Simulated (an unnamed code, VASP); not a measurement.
# CdS in two plane-wave programs, part 2 of 2

Aim: how closely do two programs agree when they are given the same cell, functional and k mesh? The cell is taken from a series of runs on this material, whose earlier steps may have relaxed, scaled, displaced or heated it; both programs get it as it stands.

VASP 6.6.1 and the unnamed code.

So far: Set-up; the unnamed code: relaxation of cell and atoms, LDA; VASP: relaxation of cell and atoms, LDA.

### 3. VASP: relaxation of cell and atoms, LDA (continued)

Level of this step: LDA; plane waves and PAW (Cd, S) (VASP).

Numbers of over 12 decimals in the logs are rounded to 6 here.

From OUTCAR (step 3):

```text
ion  position               nearest neighbor table
   1  0.000  0.000  1.000-   4 2.64   3 2.64   3 2.69   3 2.69   4 2.69   4 2.69   2 3.78   2 3.78
                             2 3.78   2 3.78   2 3.78   2 3.78
   2  0.000  0.500  0.500-   4 2.65   3 2.65   3 2.65   4 2.65   3 2.70   4 2.70   1 3.78   1 3.78
                             1 3.78   1 3.78   1 3.78   1 3.78
   3  0.512  0.244  0.750-   1 2.64   2 2.65   2 2.65   1 2.69   1 2.69   2 2.70
   4  0.488  0.756  0.250-   1 2.64   2 2.65   2 2.65   1 2.69   1 2.69   2 2.70

  LATTYP: Found a trigonal (rhomboedric) cell.
 ALAT       =     6.5397722310
 COS(alpha) =     0.8333333021

 Subroutine GETGRP returns: Found  4 space group operations
 (whereof  4 operations were pure point group operations)

The static configuration has the point symmetry C_2h.

 Found    904 irreducible k-points:

   k-points           NKPTS =    904   k-points in BZ     NKDIM =    904   number of bands    NBANDS=     24

   dimension x,y,z NGX =    28 NGY =   28 NGZ =   48
   dimension x,y,z NGXF=    56 NGYF=   56 NGZF=   96

   ENCUT  =  500.0 eV  36.75 Ry    6.06 a.u.   6.88  6.88 11.92*2*pi/ulx,y,z

   NELECT =      36.0000    total number of electrons

 k-points in reciprocal lattice and weights: Automatic mesh
   0.00000000  0.00000000  0.00000000       0.000
   0.06666667  0.00000000  0.00000000       0.001
   0.00000000 -0.06666667  0.06666667       0.001
   0.13333333  0.00000000  0.00000000       0.001
   0.00000000 -0.13333333  0.13333333       0.001
   0.20000000  0.00000000  0.00000000       0.001
   0.00000000 -0.20000000  0.20000000       0.001
   0.26666667  0.00000000  0.00000000       0.001
   0.00000000 -0.26666667  0.26666667       0.001
[...]
-0.06666667  0.00000000  0.46666667       0.001
   0.00000000  0.06666667  0.46666667       0.001

 average (electrostatic) potential at core
       1 -38.2058       2 -38.2048       3 -87.7001       4 -87.7001

 E-fermi :   3.5265

 k-point     1 :       0.0000    0.0000    0.0000
  band No.  band energies     occupation
    ...
     14       2.5161      2.00000
     15       2.5335      2.00000
     16       2.5358      2.00000
     17       3.4381      1.67352
     18       3.4430      1.64324
     19       4.4355     -0.00000
     20       6.6915     -0.00000
     21       9.1129      0.00000
     22       9.1181      0.00000
     23      10.5964      0.00000
    ...

 k-point     2 :       0.0667    0.0000    0.0000
  band No.  band energies     occupation
    ...
     14       2.0640      2.00000
     15       2.5614      2.00000
     16       2.5666      2.00000
     17       3.1486      2.02246
     18       3.2959      2.06918
     19       4.8864     -0.00000
     20       6.9913     -0.00000
     21       8.6375      0.00000
     22       9.3463      0.00000
     23      11.0093      0.00000
    ...

 k-point     3 :       0.0000   -0.0667    0.0667
  band No.  band energies     occupation
    ...
     14       2.0693      2.00000
     15       2.5552      2.00000
     16       2.5691      2.00000
     17       3.1488      2.02253
     18       3.2916      2.07008
     19       4.8879     -0.00000
     20       6.9915     -0.00000
     21       8.6414      0.00000
     22       9.3406      0.00000
     23      11.0143      0.00000
    ...

  Total        0.0117238      0.0117238      0.0006284     -0.0065165     -0.0058643     -0.0058643
  in kB        0.2447531      0.2447531      0.0131195     -0.1360431     -0.1224273     -0.1224273
  external PRESSURE =       0.1675419 kB  Pullay stress =       0.0000000 kB

  energy-cutoff  :      500.00
  volume of cell :       76.75
      direct lattice vectors                 reciprocal lattice vectors
     0.003407322  2.678993072  2.678341964     0.186516930  0.186516930  0.186565764
    -2.675585750  2.675585750  0.000000000    -0.280133432  0.093616503 -0.093282882
    -2.675677967 -2.675677967  5.349955214    -0.093375757 -0.093375757  0.093517248

 POSITION                                       TOTAL-FORCE (eV/Angst)
 -----------------------------------------------------------------------------------
     -2.67568     -2.67568      5.34996         0.000000      0.000000     -0.000000
     -2.67563     -0.00005      2.67498         0.000000      0.000000     -0.000000
     -2.65148      0.02410      5.39597        -0.001234     -0.001234      0.001870
     -2.69637      2.65480      2.63233         0.001234      0.001234     -0.001870
 -----------------------------------------------------------------------------------
    total drift:                               -0.000398     -0.001193     -0.000002

  FREE ENERGIE OF THE ION-ELECTRON SYSTEM (eV)
  ---------------------------------------------------
  free  energy   TOTEN  =       -14.5211053153 eV

  energy  without entropy=      -14.5260962396  energy(sigma->0) =      -14.52276896

 reached required accuracy - stopping structural energy minimisation

 total charge
# of ion       s       p       d       tot
------------------------------------------
    1        0.407   0.287   9.576  10.270
    2        0.407   0.288   9.576  10.271
    3        1.339   2.374   0.000   3.713
    4        1.339   2.374   0.000   3.713
--------------------------------------------------
tot          3.492   5.323  19.152  27.968

[... 3 further parts left out ...]
```

The gap is under twice the smearing width, so the edge states are partly filled and the run can't tell a small gap from a semimetal. Methfessel-Paxton smearing is not meant for a cell with a gap. The run keeps the 4 symmetry operations of its start, so it cannot find a distortion of lower symmetry.

### 4. Differences

Known differences besides the potentials themselves: the data sets hold 52 valence electrons in the unnamed code (on its PAW soft_1 files) and 36 in VASP; the cutoff is 420 eV in the unnamed code and 500 eV in VASP; VASP's log shows a relativistic correction to its local exchange, the unnamed code's none; the unnamed code adds a Pulay correction to the stress that steers its cell, VASP none. Total energies have different zeros and are not compared.

Both answers:

| quantity | unnamed code | VASP | difference |
| --- | --- | --- | --- |
| volume (Å³) | 76.24 | 76.75 | -0.66 % |
| edge a after relaxation, in the typed setting (Å) | 3.780 | 3.788 | -0.23 % |
| edge b after relaxation, in the typed setting (Å) | 3.776 | 3.784 | -0.20 % |
| edge c after relaxation, in the typed setting (Å) | 6.538 | 6.553 | -0.23 % |

### 5. What came out

```
difference in volume (relaxation of cell and atoms, LDA) : -0.66 %
```

**Reading.** The difference in volume is -0.66 % (relaxation of cell and atoms, LDA), within the 1.2 % picked in this series as the mark of a large difference, as far as the stopping tolerances let one tell. The data sets hold unlike numbers of valence electrons (52 in the unnamed code and 36 in VASP), so part of the differences may come from the potentials. Such differences can come from data sets, numerical settings and the points named under the comparisons, not from the functional's error against experiment.

Run times and hardware (cell relaxation, LDA, CdS, 4 atoms, k-mesh 15×15×15), on shared hosts:

| program | cutoff | hardware | wall time |
| --- | --- | --- | --- |
| VASP | 500 eV | 2 MPI ranks of Intel Xeon Platinum 8488C (Sapphire Rapids) | not given |
| unnamed code | 420 eV | 4 threads of Arm Neoverse V2 | 2.2 min |

[Lines on the potential files, build, host, timing and source positions are cut from VASP's logs without a mark.]

[Logs are printed without paths, hosts, clocks, repeated set-up lines and the standing remarks that a program may print on its own settings, such as how far it seeks lower states.]

[Hosts, paths, dates, database ids (printed as entryN), source tags and the programs' standing remarks are cut or masked in the printed files.]

[VASP runs that did not converge can be left out without a line of their own.]
